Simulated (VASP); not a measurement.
# TlCl: optical spectrum, part 2 of 3

What does the band structure of TlCl give for its optical response? The cell is of the CsCl type, one of the forms listed for this formula. The start is a cell from a database of measured crystal structures.

VASP 6.6.1, plane waves and PAW; the level of theory is named at each step.

So far, gap on the k-mesh (eV): step 2 (ground state) 2.08; step 3 (spectrum) 2.37.

The database entry behind the starting cell differs from later determinations by our own check (0.1 to 0.3 % short, probably kX units), so it need not match the best structure at ambient conditions.

### Step 4. Static response with local fields

Level of this step: PBE; plane waves and PAW (Tl_d, Cl) (VASP).

Perturbation theory (LEPSILON) gives the dielectric tensor with local fields, and the Born charges.

Input file INCAR:

```
SYSTEM = TlCl
PREC = Accurate
ENCUT = 400
EDIFF = 1E-08
NELM = 100
ISMEAR = 0
SIGMA = 0.01
LREAL = .FALSE.
ALGO = Normal
GGA = PE
NBANDS = 16
LWAVE = .FALSE.
LCHARG = .FALSE.
KPAR = 4
LEPSILON = .TRUE.
```

Input file POSCAR:

```
TlCl
1.0
    3.8340000000      0.0000000000      0.0000000000
    0.0000000000      3.8340000000      0.0000000000
    0.0000000000      0.0000000000      3.8340000000
Tl Cl
1 1
Direct
    0.0000000000      0.0000000000      0.0000000000
    0.5000000000      0.5000000000      0.5000000000
```

Input file KPOINTS:

```
Automatic mesh
0
Gamma
9 9 9
0 0 0
```

Potentials, in the order of the species: Tl_d and Cl (PBE family, release 64).

Launch:

```
$ mpirun -np 4 vasp_std
```

Log:

```text
[... set-up lines as in an earlier step ...]
 entering main loop
       N       E                     dE             d eps       ncg     rms          rms(c)
DAV:   1     0.805978936826E+02    0.80598E+02   -0.88760E+03  1176   0.891E+02
DAV:   2    -0.363455748865E+01   -0.84232E+02   -0.81575E+02  1424   0.208E+02
DAV:   3    -0.639441720768E+01   -0.27599E+01   -0.27561E+01  1360   0.345E+01
DAV:   4    -0.641262939274E+01   -0.18212E-01   -0.18211E-01  1504   0.329E+00
DAV:   5    -0.641290005980E+01   -0.27067E-03   -0.27067E-03  1440   0.371E-01    0.321E+00
DAV:   6    -0.603246536394E+01    0.38043E+00   -0.69274E-01  1288   0.452E+00    0.205E+00
DAV:   7    -0.600586106659E+01    0.26604E-01   -0.13764E-01  1312   0.180E+00    0.128E+00
DAV:   8    -0.600513368947E+01    0.72738E-03   -0.22601E-02  1336   0.104E+00    0.293E-01
DAV:   9    -0.600449553649E+01    0.63815E-03   -0.21225E-03  1400   0.250E-01    0.121E-01
DAV:  10    -0.600468913968E+01   -0.19360E-03   -0.61163E-04  1280   0.128E-01    0.547E-02
DAV:  11    -0.600467792122E+01    0.11218E-04   -0.38291E-05  1464   0.407E-02    0.141E-02
DAV:  12    -0.600467802591E+01   -0.10469E-06   -0.30888E-06  1288   0.117E-02    0.445E-03
DAV:  13    -0.600467811138E+01   -0.85471E-07   -0.77677E-07  1376   0.477E-03    0.187E-03
DAV:  14    -0.600467799173E+01    0.11965E-06   -0.11048E-07  1408   0.213E-03    0.468E-04
DAV:  15    -0.600467800185E+01   -0.10124E-07   -0.90867E-09  1256   0.605E-04    0.168E-04
DAV:  16    -0.600467801112E+01   -0.92630E-08   -0.34288E-10   792   0.148E-04
   1 F= -.60046780E+01 E0= -.60046780E+01  d E =-.166952E-60
 Linear response reoptimize wavefunctions to high precision
DAV:   1    -0.600467801019E+01    0.92155E-09   -0.54692E-11   824   0.547E-05
DAV:   2    -0.600467801020E+01   -0.22737E-11   -0.12315E-11   720   0.163E-05
 Linear response G [H, r] |phi>, progress :
  Direction:   1
       N       E                     dE             d eps       ncg     rms
RMM:   1    -0.899018893661E+02   -0.89902E+02   -0.11583E+01  2031   0.800E+01
RMM:   2    -0.809448596587E+02    0.89570E+01   -0.57303E+00  1885   0.122E+01
RMM:   3    -0.809975883353E+02   -0.52729E-01   -0.12208E-01  1886   0.182E+00
RMM:   4    -0.809993031764E+02   -0.17148E-02   -0.49598E-03  1989   0.267E-01
RMM:   5    -0.809993201573E+02   -0.16981E-04   -0.19264E-04  2066   0.530E-02
RMM:   6    -0.809993221411E+02   -0.19838E-05   -0.19877E-05  2106   0.116E-02
RMM:   7    -0.809993188706E+02    0.32705E-05    0.25874E-05  2090   0.424E-03
RMM:   8    -0.809993232954E+02   -0.44247E-05   -0.48450E-05  1718   0.269E-03
RMM:   9    -0.809993233431E+02   -0.47715E-07   -0.51901E-05  1464   0.239E-03
RMM:  10    -0.809993232598E+02    0.83258E-07   -0.39357E-05  1363   0.234E-03
RMM:  11    -0.809993233892E+02   -0.12934E-06   -0.52314E-05  1271   0.232E-03
RMM:  12    -0.809993233684E+02    0.20751E-07   -0.42789E-05  1199   0.231E-03
 Linear response G [H, r] |phi>, progress :
  Direction:   2
       N       E                     dE             d eps       ncg     rms
RMM:   1    -0.855876297775E+02   -0.85588E+02   -0.55884E+01  2051   0.778E+01
RMM:   2    -0.817343635417E+02    0.38533E+01   -0.40065E+00  1892   0.114E+01
RMM:   3    -0.817821538976E+02   -0.47790E-01   -0.67734E-02  1877   0.152E+00
RMM:   4    -0.817832213785E+02   -0.10675E-02   -0.21474E-03  1980   0.211E-01
RMM:   5    -0.817832345605E+02   -0.13182E-04   -0.81525E-05  2056   0.383E-02
RMM:   6    -0.817832346660E+02   -0.10553E-06   -0.66453E-06  2108   0.822E-03
RMM:   7    -0.817832348102E+02   -0.14415E-06   -0.37630E-06  2094   0.308E-03
RMM:   8    -0.817832351005E+02   -0.29030E-06   -0.49794E-05  1684   0.200E-03
RMM:   9    -0.817832348441E+02    0.25631E-06   -0.55778E-05  1390   0.182E-03
RMM:  10    -0.817832350729E+02   -0.22879E-06   -0.57649E-05  1325   0.178E-03
RMM:  11    -0.817832350901E+02   -0.17162E-07   -0.44288E-05  1254   0.177E-03
RMM:  12    -0.817832351665E+02   -0.76448E-07   -0.17985E-05  1204   0.177E-03
 Linear response G [H, r] |phi>, progress :
  Direction:   3
       N       E                     dE             d eps       ncg     rms
RMM:   1    -0.838193635088E+02   -0.83819E+02   -0.66616E+01  1979   0.781E+01
RMM:   2    -0.825095334204E+02    0.13098E+01   -0.30305E+00  1883   0.113E+01
RMM:   3    -0.825495190011E+02   -0.39986E-01   -0.52549E-02  1848   0.143E+00
RMM:   4    -0.825504770350E+02   -0.95803E-03   -0.18628E-03  1946   0.224E-01
RMM:   5    -0.825504932590E+02   -0.16224E-04    0.24992E-04  2028   0.388E-02
RMM:   6    -0.825505036411E+02   -0.10382E-04    0.21519E-04  2107   0.866E-03
RMM:   7    -0.825505288016E+02   -0.25160E-04   -0.85939E-04  2074   0.364E-03
RMM:   8    -0.825505276324E+02    0.11692E-05   -0.18912E-05  1681   0.267E-03
RMM:   9    -0.825505273745E+02    0.25794E-06    0.46053E-05  1441   0.249E-03
RMM:  10    -0.825505262171E+02    0.11574E-05   -0.31643E-06  1356   0.246E-03
RMM:  11    -0.825505293926E+02   -0.31756E-05   -0.16462E-04  1293   0.244E-03
 Linear response to external field (no local field effect), progress :
  Direction:   1
       N       E                     dE             d eps       ncg     rms          rms(c)
RMM:   1    -0.776848948995E+00   -0.77685E+00   -0.35886E+00  2240   0.372E+00
RMM:   2    -0.799640851511E+00   -0.22792E-01   -0.17301E-02  1888   0.642E-01
RMM:   3    -0.799907328341E+00   -0.26648E-03   -0.37808E-04  1830   0.851E-02
RMM:   4    -0.799908774176E+00   -0.14458E-05   -0.18039E-05  1892   0.142E-02
RMM:   5    -0.799908654839E+00    0.11934E-06   -0.88002E-07  1869   0.280E-03
RMM:   6    -0.799908651662E+00    0.31771E-08   -0.62374E-08  1618   0.640E-04
 change of polarisation eV/A/(eV/A) component  1 :     1.600     0.442    -0.031
 dielectric tensor                  component  1 :     6.137     1.420    -0.098
 Linear response to external field (no local field effect), progress :
  Direction:   2
       N       E                     dE             d eps       ncg     rms          rms(c)
RMM:   1    -0.709501623158E+00   -0.70950E+00   -0.29723E+00  2255   0.362E+00
RMM:   2    -0.740261555145E+00   -0.30760E-01   -0.10553E-02  1894   0.537E-01
RMM:   3    -0.740376072846E+00   -0.11452E-03   -0.15224E-04  1835   0.661E-02
RMM:   4    -0.740376906529E+00   -0.83368E-06   -0.48702E-06  1885   0.989E-03
RMM:   5    -0.740376900031E+00    0.64974E-08   -0.23660E-07  1868   0.177E-03
RMM:   6    -0.740376897278E+00    0.27538E-08   -0.12756E-08  1611   0.391E-04
 change of polarisation eV/A/(eV/A) component  2 :     0.442     1.481    -0.333
 dielectric tensor                  component  2 :     1.420     5.754    -1.069
 Linear response to external field (no local field effect), progress :
  Direction:   3
       N       E                     dE             d eps       ncg     rms          rms(c)
RMM:   1    -0.681012657556E+00   -0.68101E+00   -0.28542E+00  2204   0.351E+00
RMM:   2    -0.710173495939E+00   -0.29161E-01   -0.96568E-03  1878   0.536E-01
RMM:   3    -0.710291130010E+00   -0.11763E-03   -0.11147E-04  1851   0.593E-02
RMM:   4    -0.710292174752E+00   -0.10447E-05   -0.22830E-06  1877   0.767E-03
RMM:   5    -0.710292188944E+00   -0.14192E-07   -0.88576E-08  1855   0.121E-03
RMM:   6    -0.710292190108E+00   -0.11646E-08   -0.29412E-08  1559   0.248E-04
 change of polarisation eV/A/(eV/A) component  3 :    -0.031    -0.333     1.421
 dielectric tensor                  component  3 :    -0.098    -1.069     5.561
 Linear response to external field, progress :
  Direction:   1
       N       E                     dE             d eps       ncg     rms          rms(c)
RMM:   1    -0.722462421405E+00   -0.72246E+00   -0.31385E+00  4753   0.362E+00
RMM:   2    -0.750025794872E+00   -0.27563E-01   -0.12503E-02  4048   0.571E-01    0.164E+00
RMM:   3    -0.692351860949E+00    0.57674E-01   -0.76761E-02  3477   0.162E+00    0.835E-01
RMM:   4    -0.717936168958E+00   -0.25584E-01   -0.50227E-02  3922   0.128E+00    0.291E-01
RMM:   5    -0.741334908085E+00   -0.23399E-01   -0.13059E-03  3883   0.280E-01    0.545E-02
RMM:   6    -0.740617649153E+00    0.71726E-03   -0.32084E-05  4072   0.342E-02    0.239E-02
RMM:   7    -0.742029721691E+00   -0.14121E-02   -0.12759E-05  3892   0.254E-02    0.125E-03
RMM:   8    -0.742117625991E+00   -0.87904E-04   -0.27769E-07  4153   0.311E-03    0.453E-04
RMM:   9    -0.742131657909E+00   -0.14032E-04   -0.68021E-08  4036   0.941E-04    0.259E-04
RMM:  10    -0.742131635484E+00    0.22425E-07   -0.14297E-08  4162   0.548E-04    0.169E-04
RMM:  11    -0.742132342580E+00   -0.70710E-06    0.15872E-06  3707   0.182E-04    0.278E-05
RMM:  12    -0.742132192304E+00    0.15028E-06    0.10276E-06  2733   0.109E-04    0.892E-06
 change of polarisation eV/A/(eV/A) component  1 :     1.344     0.133    -0.073
 dielectric tensor                  component  1 :     5.314     0.426    -0.235
 Linear response to external field, progress :
  Direction:   2
       N       E                     dE             d eps       ncg     rms          rms(c)
RMM:   1    -0.722451990149E+00   -0.72245E+00   -0.31384E+00  4753   0.362E+00
RMM:   2    -0.750025774397E+00   -0.27574E-01   -0.12509E-02  4048   0.571E-01    0.164E+00
RMM:   3    -0.692350326415E+00    0.57675E-01   -0.76748E-02  3478   0.162E+00    0.835E-01
RMM:   4    -0.717936061081E+00   -0.25586E-01   -0.50230E-02  3916   0.128E+00    0.291E-01
RMM:   5    -0.741335883038E+00   -0.23400E-01   -0.13062E-03  3880   0.280E-01    0.545E-02
RMM:   6    -0.740617379255E+00    0.71850E-03   -0.32132E-05  4074   0.342E-02    0.239E-02
RMM:   7    -0.742029857199E+00   -0.14125E-02   -0.12763E-05  3886   0.254E-02    0.125E-03
RMM:   8    -0.742117574098E+00   -0.87717E-04   -0.27577E-07  4152   0.311E-03    0.452E-04
RMM:   9    -0.742131635130E+00   -0.14061E-04   -0.10547E-07  4039   0.940E-04    0.259E-04
RMM:  10    -0.742131639168E+00   -0.40378E-08   -0.59205E-07  4140   0.548E-04    0.169E-04
RMM:  11    -0.742132343743E+00   -0.70458E-06   -0.29068E-06  3712   0.182E-04    0.277E-05
RMM:  12    -0.742132191757E+00    0.15199E-06    0.80454E-07  2752   0.109E-04    0.887E-06
 change of polarisation eV/A/(eV/A) component  2 :     0.133     1.344    -0.074
 dielectric tensor                  component  2 :     0.428     5.314    -0.238
 Linear response to external field, progress :
  Direction:   3
       N       E                     dE             d eps       ncg     rms          rms(c)
RMM:   1    -0.722448816727E+00   -0.72245E+00   -0.31383E+00  4750   0.362E+00
RMM:   2    -0.750025759641E+00   -0.27577E-01   -0.12512E-02  4053   0.571E-01    0.164E+00
RMM:   3    -0.692357288644E+00    0.57668E-01   -0.76823E-02  3475   0.162E+00    0.835E-01
RMM:   4    -0.717935380894E+00   -0.25578E-01   -0.50214E-02  3923   0.128E+00    0.291E-01
RMM:   5    -0.741332037544E+00   -0.23397E-01   -0.13054E-03  3884   0.280E-01    0.545E-02
RMM:   6    -0.740617399593E+00    0.71464E-03   -0.32041E-05  4075   0.341E-02    0.239E-02
RMM:   7    -0.742029756356E+00   -0.14124E-02   -0.12752E-05  3887   0.254E-02    0.125E-03
RMM:   8    -0.742117636944E+00   -0.87881E-04   -0.27795E-07  4152   0.311E-03    0.453E-04
RMM:   9    -0.742131678660E+00   -0.14042E-04   -0.13344E-07  4042   0.941E-04    0.259E-04
RMM:  10    -0.742131619087E+00    0.59573E-07   -0.82389E-07  4149   0.547E-04    0.170E-04
RMM:  11    -0.742132341091E+00   -0.72200E-06   -0.23760E-06  3703   0.182E-04    0.278E-05
RMM:  12    -0.742132188857E+00    0.15223E-06    0.82191E-07  2749   0.109E-04    0.889E-06
 change of polarisation eV/A/(eV/A) component  3 :     0.037     0.022     1.344
 dielectric tensor                  component  3 :     0.120     0.071     5.314
 Born effective charges drift removed
```

Elapsed: 35 s, on 4 MPI ranks of Intel Xeon 6975P-C (Granite Rapids), shared host; peak memory 1.1 GiB; 2.3 min of CPU time.

From OUTCAR (step 4):

```text
The static configuration has the point symmetry O_h .

 Found     35 irreducible k-points:

   k-points           NKPTS =     35   k-points in BZ     NKDIM =     35   number of bands    NBANDS=     16

   NELECT =      20.0000    total number of electrons

  Total        0.4177159      0.4177159      0.4177159     -0.0000000      0.0000000      0.0000000
  in kB       11.8750444     11.8750444     11.8750444     -0.0000000      0.0000000      0.0000000
  external PRESSURE =      11.8750444 kB  Pullay stress =       0.0000000 kB

 MACROSCOPIC STATIC DIELECTRIC TENSOR (including local field effects in DFT)
 ------------------------------------------------------
           5.314379     0.000000     0.000000
          -0.000000     5.314379    -0.000000
           0.000000     0.000000     5.314379
 ------------------------------------------------------

 PIEZOELECTRIC TENSOR (including local field effects)  for field in x, y, z        (C/m^2)
          XX          YY          ZZ          XY          YZ          ZX
  --------------------------------------------------------------------------------
  x     0.00000     0.00000     0.00000     0.00000     0.00000     0.00000
  y     0.00000     0.00000     0.00000     0.00000     0.00000     0.00000
  z     0.00000     0.00000     0.00000     0.00000     0.00000     0.00000

 BORN EFFECTIVE CHARGES (including local field effects) (in |e|, cummulative output)
 ---------------------------------------------------------------------------------
 ion    1
    1     2.03438    -0.00000    -0.00000
    2     0.00000     2.03438     0.00000
    3    -0.00000     0.00000     2.03438
 ion    2
    1    -2.03438     0.00000     0.00000
    2     0.00000    -2.03438     0.00000
    3     0.00000     0.00000    -2.03438

[... 8 parts as in an earlier step ...]

[... 1 further part left out ...]
```

Energies printed during the response cycles are not total energies of the cell. The dielectric response converges more slowly with the mesh than energies do, so tensor and charges may still move on a finer one.

This step gave:

```
Fermi energy : 2.723 eV
```

Electronic dielectric tensor with local fields:

```
5.31 0.00 0.00
0.00 5.31 0.00
0.00 0.00 5.31
```

Born effective charge (e), principal values of the symmetric part by kind of site:

```
atom  atoms with these values    low  middle   high   mean
 Tl1                        1   2.03    2.03   2.03   2.03
 Cl2                        1  -2.03   -2.03  -2.03  -2.03
```

In full for Tl1:

```
2.03 0.00 0.00
0.00 2.03 0.00
0.00 0.00 2.03
```

The mean electronic (clamped-ion) dielectric constant is 5.31.

[end of part 2 of 3]

[Lines on the potential files, build, host, timing and source positions are cut from VASP's logs without a mark.]

[Logs are printed without paths, hosts, clocks, repeated set-up lines and the standing remarks that a program may print on its own settings, such as how far it seeks lower states.]

[Hosts, paths, dates, database ids (printed as entryN), source tags and the programs' standing remarks are cut or masked in the printed files.]
